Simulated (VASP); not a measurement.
# SbAs (P1) in VASP: further runs

SbAs is run at these levels: PBEsol; tasks: single point.

All numbers are computed with VASP 6.6.1; they aren't measurements. Logs are shortened: lines on timing, memory, paths and dates and some standing lists are left out, and cuts for length are marked.

**1. The cell of the first run**

The typed cell holds 2 atoms: a = 4.295 Å, b = 4.295 Å, c = 4.295 Å, α = 55.88°, β = 55.88°, γ = 55.88°.

**2. Single point, PBEsol (atom 2 (As) moved by (-0.600, -0.600) A along [1 1 0] and z)**

Input file INCAR:

```
ALGO     = Normal         # electronic algorithm
EDIFF    = 1E-6           # SCF threshold, eV
ENCUT    = 520            # plane-wave cutoff, eV
GGA      = PS             # functional
ISIF     = 2              # what is computed and relaxed
ISMEAR   = 0              # smearing method
LASPH    = T              # aspherical terms in the spheres
LCHARG   = F              # write CHGCAR
LREAL    = F              # projectors in reciprocal space
LWAVE    = F              # write WAVECAR
NBANDS   = 12             # bands
NELM     = 80             # most SCF steps
PREC     = Accurate       # precision mode
SIGMA    = 0.15           # smearing width, eV
```

Input file KPOINTS:

```
k-points
0
Gamma
  12 12 12
```

Input file POSCAR:

```
SbAs
1.0
    2.0127488605      1.1620610964      3.6123300000
   -2.0127488605      1.1620610964      3.6123300000
    0.0000000000     -2.3241221929      3.6123300000
Sb As
1 1
Direct
    0.5000000000      0.5000000000      0.5000000000
   -0.2216094801     -0.0108211015      0.0663327998
```

Potentials or basis: VASP PAW PBE potentials, release 64 (Sb, As).

The run is started by

```console
$ cat potpaw_PBE.64/Sb/POTCAR potpaw_PBE.64/As/POTCAR > POTCAR
$ mpirun -np 1 vasp_std > vasp.out
```

OUTCAR:

```text
EDIFF = 1E-6
   ENCUT = 520
   GGA = PS
   ISIF = 2
   ISMEAR = 0
   LASPH = T
   LREAL = F
   NELM = 80
   PREC = Accurate

 ion  position               nearest neighbor table
   1  0.500  0.500  0.500-   2 2.29   2 2.55   2 2.98   2 3.15
   2  0.778  0.989  0.066-   1 2.29   1 2.55   1 2.98   1 3.15

  LATTYP: Found a trigonal (rhomboedric) cell.
 ALAT       =     4.2954012614
 COS(alpha) =     0.5608613182

  Lattice vectors:

 A1 = (   2.0127488605,   1.1620610964,   3.6123300000)
 A2 = (  -2.0127488605,   1.1620610964,   3.6123300000)
 A3 = (   0.0000000000,  -2.3241221929,   3.6123300000)

Analysis of symmetry for initial positions (statically):
=====================================================================
 Subroutine PRICEL returns:
 Original cell was already a primitive cell.

 Routine SETGRP: Setting up the symmetry group for a
 trigonal (rhombohedral) supercell.

 Subroutine GETGRP returns: Found  1 space group operations
 (whereof  1 operations were pure point group operations)
 out of a pool of 12 trial point group operations.

The static configuration has the point symmetry C_1 .

Analysis of symmetry for dynamics (positions and initial velocities):
=====================================================================
 Subroutine PRICEL returns:
 Original cell was already a primitive cell.

 Routine SETGRP: Setting up the symmetry group for a
 trigonal (rhombohedral) supercell.

 Subroutine GETGRP returns: Found  1 space group operations
 (whereof  1 operations were pure point group operations)
 out of a pool of 12 trial point group operations.

The dynamic configuration has the point symmetry C_1 .

 Subroutine INISYM returns: Found  1 space group operations
 (whereof  1 operations are pure point group operations),
 and found     1 'primitive' translations

----------------------------------------------------------------------------------------

                                     Primitive cell

  volume of cell :      50.6941

  direct lattice vectors                    reciprocal lattice vectors
     2.012748860  1.162061096  3.612330000     0.248416486  0.143423325  0.092276545
    -2.012748860  1.162061096  3.612330000    -0.248416486  0.143423325  0.092276545
     0.000000000 -2.324122193  3.612330000     0.000000000 -0.286846651  0.092276545

  length of vectors
     4.295401261  4.295401261  4.295401261     0.301323683  0.301323683  0.301323683

  position of ions in fractional coordinates (direct lattice)
     0.500000000  0.500000000  0.500000000
     0.778390520  0.989178899  0.066332800

  ion indices of the primitive-cell ions
   primitive index   ion index
                 1           1
                 2           2

----------------------------------------------------------------------------------------

 KPOINTS: k-points

Automatic generation of k-mesh.
 Grid dimensions read from file:
 generate k-points for:   12   12   12

 Generating k-lattice:

  Cartesian coordinates                     Fractional coordinates (reciprocal lattice)
     0.020701374  0.011951944  0.007689712     0.083333333  0.000000000  0.000000000
    -0.020701374  0.011951944  0.007689712     0.000000000  0.083333333  0.000000000
     0.000000000 -0.023903888  0.007689712     0.000000000  0.000000000  0.083333333

  Length of vectors
     0.025110307  0.025110307  0.025110307

  Shift w.r.t. Gamma in fractional coordinates (k-lattice)
     0.000000000  0.000000000  0.000000000

 Subroutine IBZKPT returns following result:
 ===========================================

 Found    868 irreducible k-points:

 Following reciprocal coordinates:
            Coordinates               Weight
  0.000000  0.000000  0.000000      1.000000
  0.083333 -0.000000  0.000000      2.000000
 -0.000000  0.083333  0.000000      2.000000
  0.000000  0.000000  0.083333      2.000000
  0.166667  0.000000  0.000000      2.000000
  0.000000  0.166667  0.000000      2.000000
[... 16 lines left out ...]
  0.166667  0.083333 -0.000000      2.000000
 -0.166667 -0.000000 -0.083333      2.000000
 [... further k-points ...]
   k-points           NKPTS =    868   k-points in BZ     NKDIM =    868   number of bands    NBANDS=     12
   number of dos      NEDOS =    301   number of ions     NIONS =      2
   total plane-waves  NPLWV =  32768
   dimension x,y,z NGX =    32 NGY =   32 NGZ =   32
   dimension x,y,z NGXF=    64 NGYF=   64 NGZF=   64
   ions per type =               1   1
   NGX,Y,Z   is equivalent  to a cutoff of  12.39, 12.39, 12.39 a.u.
   NGXF,Y,Z  is equivalent  to a cutoff of  24.77, 24.77, 24.77 a.u.
 SYSTEM =  unknown system
   PREC   = accura    normal or accurate (medium, high low for compatibility)
   ISTART =      0    job   : 0-new  1-cont  2-samecut
   ICHARG =      2    charge: 1-file 2-atom 10-const
   ISPIN  =      1    spin polarized calculation?
   LNONCOLLINEAR =      F non collinear calculations
   LSORBIT =      F    spin-orbit coupling
   LASPH  =      T    aspherical Exc in radial PAW
   ENCUT  =  520.0 eV  38.22 Ry    6.18 a.u.   7.99  7.99  7.99*2*pi/ulx,y,z
   NELM   =     80;   NELMIN=  2; NELMDL= -5     # of ELM steps
   EDIFF  = 0.1E-05   stopping-criterion for ELM
   LREAL  =      F    real-space projection
   EDIFFG = 0.1E-04   stopping-criterion for IOM
   NSW    =      0    number of steps for IOM
   IBRION =     -1    ionic relax: 0-MD 1-quasi-New 2-CG
   NFREE  =      0    steps in history (QN), initial steepest desc. (CG)
   ISIF   =      2    stress and relaxation
   ISYM   =      2    0-nonsym 1-usesym 2-fastsym
   POTIM  = 0.5000    time-step for ionic-motion
   TEBEG  =    0.0;   TEEND  =   0.0 temperature during run
   PSTRESS=    0.0 pullay stress
   NELECT =      10.0000    total number of electrons
   NUPDOWN=      -1.0000    fix difference up-down
   EMIN   =  10.00;   EMAX   =-10.00  energy-range for DOS
   EFERMI =   0.00;   METHOD = LEGACY
   ISMEAR =     0;   SIGMA  =   0.15  broadening in eV -4-tet -1-fermi 0-gaus
   EFERMI_NEDOS =   21; number of points for ismear=-14 and -15
   IALGO  =     38    algorithm
   IMIX   =      4    mixing-type and parameters
     AMIX     =   0.40;   BMIX     =  1.00
     AMIX_MAG =   1.60;   BMIX_MAG =  1.00
  volume/ion in A,a.u.               =      25.35       171.05
  Fermi-wavevector in a.u.,A,eV,Ry     =   0.952992  1.800893 12.356717  0.908193
  Thomas-Fermi vector in A             =   2.081606
   LORBIT       =      0    0 simple, 1 ext, 2 COOP (PROOUT), +10 PAW based schemes
   GGA     = PS    functional components
   LHFCALC =     F    Hartree Fock is set to
   AEXX    =    0.0000 exact exchange contribution
   IVDW    =     0    specifies the selected vdW correction
   LEPSILON=     F    determine dielectric tensor
   LRPA    =     F    only Hartree local field effects (RPA)
 non-spin polarized calculation
 Gauss-broadening in eV      SIGMA  =   0.15
  energy-cutoff  :      520.00
  volume of cell :       50.69
 maximum number of plane-waves:      1394
   NGX = 15   NGY = 15   NGZ = 15

 number of electron      10.0000000 magnetization

 Free energy of the ion-electron system (eV)
  ---------------------------------------------------
  ext. energy  EPLUGINS =         0.00000000
  ---------------------------------------------------
  free energy    TOTEN  =        -8.52515189 eV

  energy without entropy =       -8.51987452  energy(sigma->0) =       -8.52251321

 E-fermi :   6.3605     XC(G=0):  -9.8684

 val. band max:        6.3492142379   @ k =   0.0833  -0.4167  -0.4167
 cond. band min:       6.3649834175   @ k =   0.0833   0.1667   0.1667
 fundamental gap:      0.0157691795
 Fermi energy:         6.3605348169

 k-point     1 :       0.0000    0.0000    0.0000
  band No.  band energies     occupation
      1      -7.9817      2.00000
      2       1.7461      2.00000
      3       3.0423      2.00000
      4       4.4344      2.00000
      5       5.9336      1.99994
      6       7.1836      0.00000
      7       7.5528      0.00000
      8      10.9218      0.00000
      9      12.0648      0.00000
     10      13.2903      0.00000
     11      13.7145      0.00000
     12      14.2121      0.00000

 k-point     2 :       0.0833   -0.0000    0.0000
  band No.  band energies     occupation
      1      -7.9178      2.00000
      2       1.5181      2.00000
      3       3.0298      2.00000
      4       4.4671      2.00000
      5       5.4989      2.00000
      6       7.3991      0.00000
      7       7.6497      0.00000
      8      10.6604      0.00000
      9      12.2171      0.00000
     10      13.0539      0.00000
     11      13.1942      0.00000
     12      14.1287      0.00000

 k-point     3 :      -0.0000    0.0833    0.0000
  band No.  band energies     occupation
      1      -7.8978      2.00000
      2       1.0989      2.00000
      3       3.3975      2.00000
      4       4.3601      2.00000
      5       5.8726      2.00000
      6       7.1948      0.00000
      7       7.8455      0.00000
      8      10.5849      0.00000
      9      11.8559      0.00000
     10      13.0361      0.00000
     11      13.7785      0.00000
     12      14.0814      0.00000
[... 286 lines left out ...]
 k-point    23 :       0.1667    0.0833   -0.0000
  band No.  band energies     occupation
      1      -7.7369      2.00000
      2       0.6211      2.00000
      3       3.2568      2.00000
      4       4.2844      2.00000
      5       5.2097      2.00000
      6       7.8025      0.00000
      7       8.0932      0.00000
      8       9.7422      0.00000
      9      11.6707      0.00000
     10      13.4602      0.00000
     11      13.6574      0.00000
     12      14.9580      0.00000

 k-point    24 :      -0.1667   -0.0000   -0.0833
  band No.  band energies     occupation
      1      -7.7469      2.00000
      2       0.8705      2.00000
      3       2.7047      2.00000
      4       4.5237      2.00000
      5       5.5939      2.00000
      6       7.2373      0.00000
      7       7.7947      0.00000
      8      10.2855      0.00000
      9      12.2542      0.00000
     10      13.1992      0.00000
     11      13.4090      0.00000
     12      14.7620      0.00000

 [... further k-points ...]

------------------------ aborting loop because EDIFF is reached ----------------------------------------

  FORCE on cell =-STRESS in cart. coord.  units (eV):
  Direction    XX          YY          ZZ          XY          YZ          ZX
  --------------------------------------------------------------------------------------
  -------------------------------------------------------------------------------------
  Total        1.4417078      7.7101856      3.3186465     -2.4211218      3.6000690      0.3580062
  in kB       45.5649211    243.6790517    104.8852348    -76.5191271    113.7795441     11.3147234
  external PRESSURE =     131.3764025 kB  Pullay stress =       0.0000000 kB

 VOLUME and BASIS-vectors are now :
 -----------------------------------------------------------------------------
  energy-cutoff  :      520.00
  volume of cell :       50.69
      direct lattice vectors                 reciprocal lattice vectors
     2.012748860  1.162061096  3.612330000     0.248416486  0.143423325  0.092276545
    -2.012748860  1.162061096  3.612330000    -0.248416486  0.143423325  0.092276545
     0.000000000 -2.324122193  3.612330000     0.000000000 -0.286846651  0.092276545

 POSITION                                       TOTAL-FORCE (eV/Angst)
 -----------------------------------------------------------------------------------
      0.00000     -0.00000      5.41850        -0.894041     -3.386568     -3.647076
     -0.42426      1.89986      6.62466         0.894041      3.386568      3.647076
 -----------------------------------------------------------------------------------
    total drift:                                0.000089      0.000004     -0.000038

  FREE ENERGIE OF THE ION-ELECTRON SYSTEM (eV)
  ---------------------------------------------------
  free  energy   TOTEN  =        -8.5251518935 eV

  energy  without entropy=       -8.5198745191  energy(sigma->0) =       -8.52251321
```

Run time: 2.6 min. Hardware: 1 thread of Intel Xeon 6975P-C (Granite Rapids), shared host; peak memory 0.66 GiB.

Results:

* Free energy: -8.5252 eV
* Pressure: 13.1 GPa
* Largest force: 5.057 eV/Å
* Band gap on the k mesh: zero (bands 5 and 6 overlap by 0.78 eV)

Forces on the atoms (eV/Å):
```
Sb  -0.894 -3.387 -3.647
As   0.894  3.387  3.647
```

Caveat: the cell differs from its parent crystal (atom 2 (As) moved by (-0.600, -0.600) A along [1 1 0] and z); the stress differs along the axes, from 5 to 24 GPa; the PAW data sets were made with another functional, which shifts forces and pressure a little; spin-orbit coupling is left out, which moves the levels of the heavy elements.

**3. Single point, PBEsol (atom 2 (As) moved by (-0.600, +0.000) A along [1 1 0] and z)**

INCAR: that of step 2 with these lines changed.

```diff
@@ -7,7 +7,9 @@
 LASPH    = T              # aspherical terms in the spheres
-LCHARG   = F              # write CHGCAR
+LCHARG   = T              # write CHGCAR
+LELF     = T              # ELF
 LREAL    = F              # projectors in reciprocal space
+LVHAR    = T            
 LWAVE    = F              # write WAVECAR
 NBANDS   = 12             # bands
-NELM     = 80             # most SCF steps
+NELM     = 60             # most SCF steps
 PREC     = Accurate       # precision mode
```

KPOINTS is that of step 2.

POSCAR: that of step 2 with these lines changed.

```diff
@@ -9,2 +9,2 @@
     0.5000000000      0.5000000000      0.5000000000
-   -0.2216094801     -0.0108211015      0.0663327998
+   -0.1662435528      0.0445448257      0.1216987271
```

Potentials or basis: VASP PAW PBE potentials, release 64 (Sb, As).

The run is started by

```console
$ cat potpaw_PBE.64/Sb/POTCAR potpaw_PBE.64/As/POTCAR > POTCAR
$ mpirun -np 1 vasp_std > vasp.out
```

It took 2.5 min on 1 thread of Intel Xeon 6975P-C (Granite Rapids), shared host; peak memory 0.66 GiB.

It converged, with:

| Quantity | Value |
| --- | --- |
| Free energy | -9.3225 eV |
| Pressure | 3.0 GPa |
| Largest force | 1.882 eV/Å |
| Band gap on the k mesh | zero (bands 5 and 6 overlap by 1.05 eV) |

Forces on the atoms (eV/Å):
```
Sb  -1.292 -1.289  0.459
As   1.292  1.289 -0.459
```

Stress tensor (GPa, compression positive):
```
 4.25  3.48 -4.94
 3.48  3.62  0.25
-4.94  0.25  1.02
```

Levels at points of the mesh, in eV from the Fermi level:
```csv
k point,band 3,band 4,band 5,band 6,band 7,band 8
"(0.00, 0.00, 0.00)",-3.12,-1.17,-0.77,1.86,2.30,4.21
"(0.50, 0.00, 0.00)",-3.00,-1.76,-0.99,-0.12,1.23,1.61
"(0.00, 0.50, 0.00)",-2.49,-1.75,-0.84,0.05,1.79,2.09
"(0.00, 0.00, 0.50)",-3.01,-1.37,-1.11,0.02,1.57,1.80
"(0.50, 0.50, 0.00)",-5.08,-4.16,-2.88,1.14,6.01,6.69
"(0.50, 0.00, 0.50)",-5.77,-4.59,-2.40,0.75,6.15,6.83
"(0.00, 0.50, 0.50)",-4.64,-3.79,-3.42,1.69,5.64,6.16
"(0.50, 0.50, 0.50)",-1.70,-1.44,0.29,0.95,2.13,2.73
```

Caveat: the cell differs from its parent crystal (atom 2 (As) moved by (-0.600, +0.000) A along [1 1 0] and z); the PAW data sets were made with another functional, which shifts forces and pressure a little; spin-orbit coupling is left out, which moves the levels of the heavy elements.

**4. Single point, PBEsol (atom 2 (As) moved by (-0.600, +0.600) A along [1 1 0] and z)**

Input file INCAR:

```
ALGO = Normal ; EDIFF = 1E-6
ENCUT = 520 ; GGA = PS
ISIF = 2 ; ISMEAR = 0
LASPH = T ; LCHARG = T
LELF = T ; LREAL = F
LVHAR = T ; LWAVE = F
NBANDS = 12 ; NELM = 80
PREC = Accurate ; SIGMA = 0.15
```

KPOINTS is that of step 3.

POSCAR: that of step 3 with these lines changed.

```diff
@@ -9,2 +9,2 @@
     0.5000000000      0.5000000000      0.5000000000
-   -0.1662435528      0.0445448257      0.1216987271
+   -0.1108776256      0.0999107530      0.1770646543
```

The run is started by

```console
$ cat potpaw_PBE.64/Sb/POTCAR potpaw_PBE.64/As/POTCAR > POTCAR
$ mpirun -np 1 vasp_std > vasp.out
```

Run time: 2.5 min. Hardware: 1 thread of Intel Xeon 6975P-C (Granite Rapids), shared host; peak memory 0.66 GiB.

It converged, with:

```yaml
Free_energy: -7.7666 eV
Pressure: 20.3 GPa
Largest_force: 9.393 eV/Å
Band_gap_on_the_k_mesh: zero (bands 5 and 6 overlap by 0.95 eV)
```

Forces on the atoms (eV/Å):
```
Sb  -6.567 -3.689  5.612
As   6.567  3.689 -5.612
```

Stress tensor (GPa, compression positive):
```
 34.59  15.22 -24.54
 15.22   8.13 -12.37
-24.54 -12.37  18.08
```

Levels at points of the mesh, in eV from the Fermi level:
```csv
k point,band 3,band 4,band 5,band 6,band 7,band 8
"(0.00, 0.00, 0.00)",-3.27,-1.29,-0.54,0.57,0.88,5.57
"(0.50, 0.00, 0.00)",-3.01,-2.27,-1.49,1.12,1.94,3.06
"(0.00, 0.50, 0.00)",-2.65,-2.52,-1.31,0.98,1.25,3.62
"(0.00, 0.00, 0.50)",-3.16,-2.42,-1.40,0.12,1.64,3.15
"(0.50, 0.50, 0.00)",-6.11,-3.75,-2.69,-0.40,6.62,7.17
"(0.50, 0.00, 0.50)",-5.56,-3.65,-2.76,-0.37,6.91,7.57
"(0.00, 0.50, 0.50)",-4.27,-3.63,-3.38,2.14,5.86,6.08
"(0.50, 0.50, 0.50)",-2.87,-1.27,-1.03,0.76,2.41,3.59
```

Caveat: the cell differs from its parent crystal (atom 2 (As) moved by (-0.600, +0.600) A along [1 1 0] and z); the stress differs along the axes, from 8 to 35 GPa; the PAW data sets were made with another functional, which shifts forces and pressure a little; spin-orbit coupling is left out, which moves the levels of the heavy elements.

**5. Overview**

| cell | gap on the mesh (eV) | pressure (GPa) | largest force (eV/Å) |
| --- | --- | --- | --- |
| as given, atomic positions A | none | 13.1 | 5.06 |
| as given, atomic positions B | none | 3.0 | 1.88 |
| as given, atomic positions C | none | 20.3 | 9.39 |

Alike in all rows: task single point; level PBEsol; potentials or basis VASP PAW PBE potentials, release 64 (Sb, As); no spin polarisation; k mesh 12 × 12 × 12; cutoff (eV) 520; smearing gaussian 0.15 eV.

Caveats: the PAW data sets were made with another functional, which shifts forces and pressure a little; spin-orbit coupling is left out, which moves the levels of the heavy elements; the stress differs along the axes, from 5 to 24 GPa (at least some runs); the stress differs along the axes, from 8 to 35 GPa (at least some runs).

Total energies depend on the potentials used, so only differences within one code and one set of settings carry meaning.
